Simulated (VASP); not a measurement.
# LiC6 (P6/mmm) in VASP: a series of runs

The runs below take LiC6 through relaxation of cell and atoms, relaxation of shape and atoms at fixed volume, with PBEsol.

Program: VASP 6.6.1. These are calculated values, not measurements. Logs are shortened: lines on timing, memory, paths and dates and some standing lists are left out, and cuts for length are marked.

## Step 1: The cell of the first run

It takes space group P6/mmm (No. 191, hexagonal). Conventional cell: a = 4.307 Å, b = 4.307 Å, c = 3.650 Å, α = 90.00°, β = 90.00°, γ = 120.00°. Li (site symmetry 6/mmm) has 12 C at 2.32 Å within 3.1 Å. Within 1.9 Å of C (site symmetry m2m) lie 3 C at 1.43 to 1.44 Å.

## Step 2: Relaxation of cell and atoms, PBEsol

Input file INCAR:

```
SYSTEM = LiC6
  PREC = Accurate
  ENCUT = 600
  EDIFF = 1E-7
  ISMEAR = 0
  SIGMA = 0.1
  LREAL = .FALSE.
  LASPH = .TRUE.
  NELM = 60
  ALGO = Normal
  ISIF = 3
  LWAVE = .FALSE.
  LCHARG = .FALSE.
  GGA = PS
  IBRION = 2
  NSW = 100
  EDIFFG = -0.005
```

Input file KPOINTS:

```
Automatic mesh
0
G
  12 12 10
  0 0 0
```

Input file POSCAR:

```
LiC6
1.0
    4.3069321529      0.0000000000      0.0000000000
   -2.1534660765      3.7299126568      0.0000000000
    0.0000000000      0.0000000000      3.6495039000
Li C
1 6
Direct
    0.0000000000      0.0000000000      0.0000000000
    0.0000000000      0.3336124000      0.5000000000
    0.6663876000      0.6663876000      0.5000000000
    0.3336124000      0.0000000000      0.5000000000
    0.0000000000      0.6663876000      0.5000000000
    0.3336124000      0.3336124000      0.5000000000
    0.6663876000      0.0000000000      0.5000000000
```

Potentials or basis: VASP PAW PBE potentials, release 64 (Li_sv, C).

Launch:

```console
$ cat potpaw_PBE.64/Li_sv/POTCAR potpaw_PBE.64/C/POTCAR > POTCAR
$ mpirun -np 1 vasp_std > vasp.out
```

OUTCAR:

```text
SYSTEM = LiC6
   PREC = Accurate
   ENCUT = 600
   EDIFF = 1E-7
   ISMEAR = 0
   LREAL = .FALSE.
   LASPH = .TRUE.
   NELM = 60
   ISIF = 3
   GGA = PS
   IBRION = 2
   NSW = 100
   EDIFFG = -0.005

 ion  position               nearest neighbor table
   1  0.000  0.000  0.000-   3 2.32   6 2.32   3 2.32   6 2.32   4 2.32   4 2.32   7 2.32   7 2.32
                             5 2.32   5 2.32   2 2.32   2 2.32
   2  0.000  0.334  0.500-   5 1.43   7 1.44   6 1.44   1 2.32   1 2.32
   3  0.666  0.666  0.500-   6 1.43   5 1.44   7 1.44   1 2.32   1 2.32
   4  0.334  0.000  0.500-   7 1.43   5 1.44   6 1.44   1 2.32   1 2.32
   5  0.000  0.666  0.500-   2 1.43   4 1.44   3 1.44   1 2.32   1 2.32
   6  0.334  0.334  0.500-   3 1.43   2 1.44   4 1.44   1 2.32   1 2.32
   7  0.666  0.000  0.500-   4 1.43   2 1.44   3 1.44   1 2.32   1 2.32

  LATTYP: Found a hexagonal cell.
 ALAT       =     4.3069321529
 C/A-ratio  =     0.8473557907

  Lattice vectors:

 A1 = (   4.3069321529,   0.0000000000,   0.0000000000)
 A2 = (  -2.1534660765,   3.7299126568,   0.0000000000)
 A3 = (   0.0000000000,   0.0000000000,   3.6495039000)

Analysis of symmetry for initial positions (statically):
=====================================================================
 Subroutine PRICEL returns:
 Original cell was already a primitive cell.

 Routine SETGRP: Setting up the symmetry group for a
 hexagonal supercell.

 Subroutine GETGRP returns: Found 24 space group operations
 (whereof 24 operations were pure point group operations)
 out of a pool of 24 trial point group operations.

The static configuration has the point symmetry D_6h.

Analysis of symmetry for dynamics (positions and initial velocities):
=====================================================================
 Subroutine PRICEL returns:
 Original cell was already a primitive cell.

 Routine SETGRP: Setting up the symmetry group for a
 hexagonal supercell.

 Subroutine GETGRP returns: Found 24 space group operations
 (whereof 24 operations were pure point group operations)
 out of a pool of 24 trial point group operations.

The dynamic configuration has the point symmetry D_6h.

 Subroutine INISYM returns: Found 24 space group operations
 (whereof 24 operations are pure point group operations),
 and found     1 'primitive' translations

----------------------------------------------------------------------------------------

                                     Primitive cell

  volume of cell :      58.6274

  direct lattice vectors                    reciprocal lattice vectors
     4.306932153  0.000000000  0.000000000     0.232183829  0.134051396  0.000000000
    -2.153466076  3.729912657  0.000000000     0.000000000  0.268102793  0.000000000
     0.000000000  0.000000000  3.649503900     0.000000000  0.000000000  0.274009846

  length of vectors
     4.306932153  4.306932153  3.649503900     0.268102793  0.268102793  0.274009846

  position of ions in fractional coordinates (direct lattice)
     0.000000000  0.000000000  0.000000000
     0.000000000  0.333612400  0.500000000
     0.666387600  0.666387600  0.500000000
     0.333612400  0.000000000  0.500000000
     0.000000000  0.666387600  0.500000000
     0.333612400  0.333612400  0.500000000
     0.666387600  0.000000000  0.500000000

  ion indices of the primitive-cell ions
   primitive index   ion index
                 1           1
                 2           2
                 3           3
                 4           4
                 5           5
                 6           6
                 7           7

----------------------------------------------------------------------------------------

 KPOINTS: Automatic mesh

Automatic generation of k-mesh.
 Grid dimensions read from file:
 generate k-points for:   12   12   10

 Generating k-lattice:

  Cartesian coordinates                     Fractional coordinates (reciprocal lattice)
     0.019348652  0.011170950  0.000000000     0.083333333  0.000000000  0.000000000
     0.000000000  0.022341899  0.000000000     0.000000000  0.083333333  0.000000000
     0.000000000  0.000000000  0.027400985     0.000000000  0.000000000  0.100000000

  Length of vectors
     0.022341899  0.022341899  0.027400985

  Shift w.r.t. Gamma in fractional coordinates (k-lattice)
     0.000000000  0.000000000  0.000000000

 Subroutine IBZKPT returns following result:
 ===========================================

 Found    114 irreducible k-points:

 Following reciprocal coordinates:
            Coordinates               Weight
  0.000000  0.000000  0.000000      1.000000
  0.083333 -0.000000  0.000000      6.000000
  0.166667 -0.000000  0.000000      6.000000
  0.250000 -0.000000  0.000000      6.000000
  0.333333 -0.000000  0.000000      6.000000
  0.416667 -0.000000  0.000000      6.000000
[... 16 lines left out ...]
  0.250000 -0.000000  0.100000     12.000000
  0.333333 -0.000000  0.100000     12.000000
 [... further k-points ...]
   k-points           NKPTS =    114   k-points in BZ     NKDIM =    114   number of bands    NBANDS=     17
   number of dos      NEDOS =    301   number of ions     NIONS =      7
   total plane-waves  NPLWV =  38880
   dimension x,y,z NGX =    36 NGY =   36 NGZ =   30
   dimension x,y,z NGXF=    72 NGYF=   72 NGZF=   60
   ions per type =               1   6
   NGX,Y,Z   is equivalent  to a cutoff of  13.90, 13.90, 13.67 a.u.
   NGXF,Y,Z  is equivalent  to a cutoff of  27.79, 27.79, 27.33 a.u.
 SYSTEM =  LiC6
   PREC   = accura    normal or accurate (medium, high low for compatibility)
   ISTART =      0    job   : 0-new  1-cont  2-samecut
   ICHARG =      2    charge: 1-file 2-atom 10-const
   ISPIN  =      1    spin polarized calculation?
   LNONCOLLINEAR =      F non collinear calculations
   LSORBIT =      F    spin-orbit coupling
   LASPH  =      T    aspherical Exc in radial PAW
   ENCUT  =  600.0 eV  44.10 Ry    6.64 a.u.   8.60  8.60  7.29*2*pi/ulx,y,z
   NELM   =     60;   NELMIN=  2; NELMDL= -5     # of ELM steps
   EDIFF  = 0.1E-06   stopping-criterion for ELM
   LREAL  =      F    real-space projection
   EDIFFG = -.5E-02   stopping-criterion for IOM
   NSW    =    100    number of steps for IOM
   IBRION =      2    ionic relax: 0-MD 1-quasi-New 2-CG
   NFREE  =      1    steps in history (QN), initial steepest desc. (CG)
   ISIF   =      3    stress and relaxation
   ISYM   =      2    0-nonsym 1-usesym 2-fastsym
   POTIM  = 0.5000    time-step for ionic-motion
   TEBEG  =    0.0;   TEEND  =   0.0 temperature during run
   PSTRESS=    0.0 pullay stress
   NELECT =      27.0000    total number of electrons
   NUPDOWN=      -1.0000    fix difference up-down
   EMIN   =  10.00;   EMAX   =-10.00  energy-range for DOS
   EFERMI =   0.00;   METHOD = LEGACY
   ISMEAR =     0;   SIGMA  =   0.10  broadening in eV -4-tet -1-fermi 0-gaus
   EFERMI_NEDOS =   21; number of points for ismear=-14 and -15
   IALGO  =     38    algorithm
   IMIX   =      4    mixing-type and parameters
     AMIX     =   0.40;   BMIX     =  1.00
     AMIX_MAG =   1.60;   BMIX_MAG =  1.00
  volume/ion in A,a.u.               =       8.38        56.52
  Fermi-wavevector in a.u.,A,eV,Ry     =   1.264239  2.389066 21.746201  1.598301
  Thomas-Fermi vector in A             =   2.397555
   LORBIT       =      0    0 simple, 1 ext, 2 COOP (PROOUT), +10 PAW based schemes
   GGA     = PS    functional components
   LHFCALC =     F    Hartree Fock is set to
   AEXX    =    0.0000 exact exchange contribution
   IVDW    =     0    specifies the selected vdW correction
   LEPSILON=     F    determine dielectric tensor
   LRPA    =     F    only Hartree local field effects (RPA)
 conjugate gradient relaxation of ions
 non-spin polarized calculation
 Gauss-broadening in eV      SIGMA  =   0.10
  energy-cutoff  :      600.00
  volume of cell :       58.63
 maximum number of plane-waves:      1983
 NGX is ok and might be reduce to    36
   NGX = 17   NGY = 17   NGZ = 15

--------------------------------------- Ionic step        1  -------------------------------------------

 number of electron      26.9999991 magnetization

 Free energy of the ion-electron system (eV)
  ---------------------------------------------------
  ext. energy  EPLUGINS =         0.00000000
  ---------------------------------------------------
  free energy    TOTEN  =       -60.11807057 eV

  energy without entropy =      -60.11128151  energy(sigma->0) =      -60.11467604

------------------------ aborting loop because EDIFF is reached ----------------------------------------

  FORCE on cell =-STRESS in cart. coord.  units (eV):
  Direction    XX          YY          ZZ          XY          YZ          ZX
  --------------------------------------------------------------------------------------
  -------------------------------------------------------------------------------------
  Total        0.3890017      0.3890017     -0.0013638     -0.0000000      0.0000000      0.0000000
  in kB       10.6306920     10.6306920     -0.0372713     -0.0000000      0.0000000      0.0000000
  external PRESSURE =       7.0747042 kB  Pullay stress =       0.0000000 kB
[... 67 lines left out ...]
  energy  without entropy=      -60.1104198239  energy(sigma->0) =      -60.11383333

--------------------------------------- Ionic step        3  -------------------------------------------

 number of electron      26.9999991 magnetization

 Free energy of the ion-electron system (eV)
  ---------------------------------------------------
  ext. energy  EPLUGINS =         0.00000000
  ---------------------------------------------------
  free energy    TOTEN  =       -60.11844609 eV

  energy without entropy =      -60.11164156  energy(sigma->0) =      -60.11504382

 E-fermi :   6.3742     XC(G=0): -10.5710

 val. band max:        6.3672339480   @ k =   0.4167   0.0833   0.3000
 cond. band min:       6.3746146661   @ k =   0.4167  -0.0000   0.2000
 fundamental gap:      0.0073807181
 Fermi energy:         6.3741894486

 k-point     1 :       0.0000    0.0000    0.0000
  band No.  band energies     occupation
      1     -40.5143      2.00000
      2     -14.3872      2.00000
      3      -7.6744      2.00000
      4      -7.6744      2.00000
      5      -7.3670      2.00000
      6      -7.3670      2.00000
[... 9 lines left out ...]
     16       7.8413      0.00000
     17      12.7735      0.00000
[... 443 lines left out ...]
      1     -40.5139      2.00000
      2     -13.5178      2.00000
      3     -10.9945      2.00000
      4      -9.0143      2.00000
      5      -7.9293      2.00000
      6      -4.5763      2.00000
[... 9 lines left out ...]
     16       8.9363      0.00000
     17      11.6938      0.00000

 [... further k-points ...]
[... 5 lines left out ...]
  --------------------------------------------------------------------------------------
  -------------------------------------------------------------------------------------
  Total        0.0029838      0.0029838      0.0016035     -0.0000000      0.0000000      0.0000000
  in kB        0.0813858      0.0813858      0.0437366     -0.0000000      0.0000000      0.0000000
  external PRESSURE =       0.0688361 kB  Pullay stress =       0.0000000 kB
[... 22 lines left out ...]
  FREE ENERGIE OF THE ION-ELECTRON SYSTEM (eV)
  ---------------------------------------------------
  free  energy   TOTEN  =       -60.1184460900 eV

  energy  without entropy=      -60.1116415580  energy(sigma->0) =      -60.11504382

 reached required accuracy - stopping structural energy minimisation
```

Wall time 95 s (1 thread of Intel Xeon 6975P-C (Granite Rapids), shared host); peak memory 0.25 GiB.

Results:

```yaml
Free_energy: -60.1184 eV
Relaxed_volume: 8.39 Å³/atom
Relaxed_cell: a = 4.311 Å, b = 4.311 Å, c = 3.649 Å, α = 90.00°, β = 90.00°, γ = 120.00°
Space_group_after_relaxing_to_0.1_Å: P6/mmm (No. 191)
Energy_gained_by_relaxing: 0.1 meV/atom
Ionic_steps: 3
Pressure_after_relaxing: 0.0 GPa
Largest_force_after_relaxing: 0.004 eV/Å
Band_gap_on_the_k_mesh: zero (an odd number of electrons rules out a gap without spin polarisation)
```

Forces in eV/Å, atoms in the order of the input:
```
Li   0.000  0.000  0.000
C    0.002 -0.004  0.000
C    0.002  0.004  0.000
C   -0.004  0.000  0.000
C   -0.002  0.004  0.000
C   -0.002 -0.004  0.000
C    0.004  0.000  0.000
```

The path:
```csv
step,energy change (eV),largest force (eV/Å),pressure (GPa),volume (Å³)
1,0.0000,0.0085,0.71,58.63
2,0.0008,0.0266,-1.25,58.94
3,-0.0004,0.0043,0.01,58.74
```

Final structure:
```xyz
7
Lattice="4.3111 0.0000 0.0000 -2.1555 3.7335 0.0000 0.0000 0.0000 3.6495" Properties=species:S:1:pos:R:3 pbc="T T T"
Li    0.0000    0.0000    0.0000
C     3.5919    1.2457    1.8247
C     1.4363    2.4878    1.8247
C     1.4384    0.0000    1.8247
C    -1.4363    2.4878    1.8247
C     0.7192    1.2457    1.8247
C     2.8727    0.0000    1.8247
```

Caveat: the cutoff is under 1.25 times the usual one of these potentials, so pressure, stress and relaxed cells hold a basis-set (Pulay) error; the PAW data sets were made with another functional, which shifts forces and pressure a little; an odd number of electrons without spin polarisation forces a metal; a magnetic or distorted state may lie lower.

## Step 3: Relaxation of shape and atoms at fixed volume, PBEsol (8.66 Å³/atom)

This run uses another cell than the first one, of 8.66 Å³/atom.

Input file INCAR:

```
  ALGO = Normal
  EDIFF = 1E-6
  EDIFFG = -0.01
  ENCUT = 600
  GGA = PS
  IBRION = 2
  ISIF = 4
  ISMEAR = 0
  LASPH = True
  LCHARG = False
  LREAL = False
  LWAVE = False
  NELM = 80
  NSW = 50
  PREC = Accurate
  SIGMA = 0.1
```

Input file KPOINTS:

```
k-points
0
Gamma
  12 12 10
```

Input file POSCAR:

```
LiC6
1.0
    4.3521020367      0.0000000000      0.0000000000
   -2.1760510184      3.7690309236      0.0000000000
    0.0000000000      0.0000000000      3.6960175144
Li C
1 6
Direct
    0.0000000000      0.0000000000      0.0000000000
    0.0000000000      0.3336158493      0.5000000000
    0.6663841507      0.6663841507      0.5000000000
    0.3336158493      0.0000000000      0.5000000000
    0.0000000000      0.6663841507      0.5000000000
    0.3336158493      0.3336158493      0.5000000000
    0.6663841507      0.0000000000      0.5000000000
```

Potentials or basis: VASP PAW PBE potentials, release 64 (Li_sv, C).

Launch:

```console
$ cat potpaw_PBE.64/Li_sv/POTCAR potpaw_PBE.64/C/POTCAR > POTCAR
$ mpirun -np 1 vasp_std > vasp.out
```

Run time: 1.9 min. Hardware: 1 thread of Intel Xeon 6975P-C (Granite Rapids), shared host; peak memory 0.25 GiB.

The run converged. Its results:

* Free energy: -60.1134 eV
* Energy gained by relaxing: 3.9 meV/atom
* Ionic steps: 5
* Pressure after relaxing: -1.8 GPa
* Band gap on the k mesh: zero (an odd number of electrons rules out a gap without spin polarisation)

Step by step:
| step | energy change (eV) | largest force (eV/Å) | pressure (GPa) | volume (Å³) |
| --- | --- | --- | --- | --- |
| 1 | 0.0000 | 0.0011 | -6.89 | 60.63 |
| 2 | -0.0271 | 0.0181 | -1.79 | 60.63 |
| 3 | -0.0271 | 0.0181 | -1.79 | 60.63 |
| 4 | -0.0269 | 0.0588 | -1.78 | 60.63 |
| 5 | -0.0271 | 0.0003 | -1.79 | 60.63 |

Final structure:
```
Li C
1.0
     4.31808    0.00000    0.00000
    -2.15904    3.73957    0.00000
     0.00000    0.00000    3.75449
Li C
1 6
Cartesian
  0.0000 0.0000 0.0000
  -0.7202 1.2474 1.8772
  1.4388 2.4921 1.8772
  -0.7186 3.7396 1.8772
  -1.4388 2.4921 1.8772
  0.7202 1.2474 1.8772
  2.8777 0.0000 1.8772
```

Levels at points of the mesh, in eV from the Fermi level:
| k point | band 9 | band 10 | band 11 | band 12 | band 13 | band 14 | band 15 | band 16 | band 17 |
| --- | --- | --- | --- | --- | --- | --- | --- | --- | --- |
| (0.00, 0.00, 0.00) | -8.71 | -4.27 | -4.27 | -1.41 | -1.41 | -1.07 | -1.07 | 1.20 | 6.37 |
| (0.50, 0.00, 0.00) | -7.61 | -7.54 | -6.69 | -6.25 | -3.54 | 0.37 | 2.48 | 3.84 | 4.93 |
| (0.00, 0.00, 0.50) | -9.72 | -4.26 | -4.26 | -2.64 | -2.64 | -1.92 | -1.92 | 5.88 | 6.72 |
| (0.50, 0.00, 0.50) | -7.60 | -7.59 | -7.52 | -7.46 | -4.68 | -0.58 | 4.22 | 4.26 | 5.53 |

Caveat: the cutoff is under 1.25 times the usual one of these potentials, so pressure, stress and relaxed cells hold a basis-set (Pulay) error; the PAW data sets were made with another functional, which shifts forces and pressure a little; an odd number of electrons without spin polarisation forces a metal; a magnetic or distorted state may lie lower.

(Part 1 of 2 ends here.)

The gap in the log of VASP goes by the Fermi energy; the results here count the filled bands.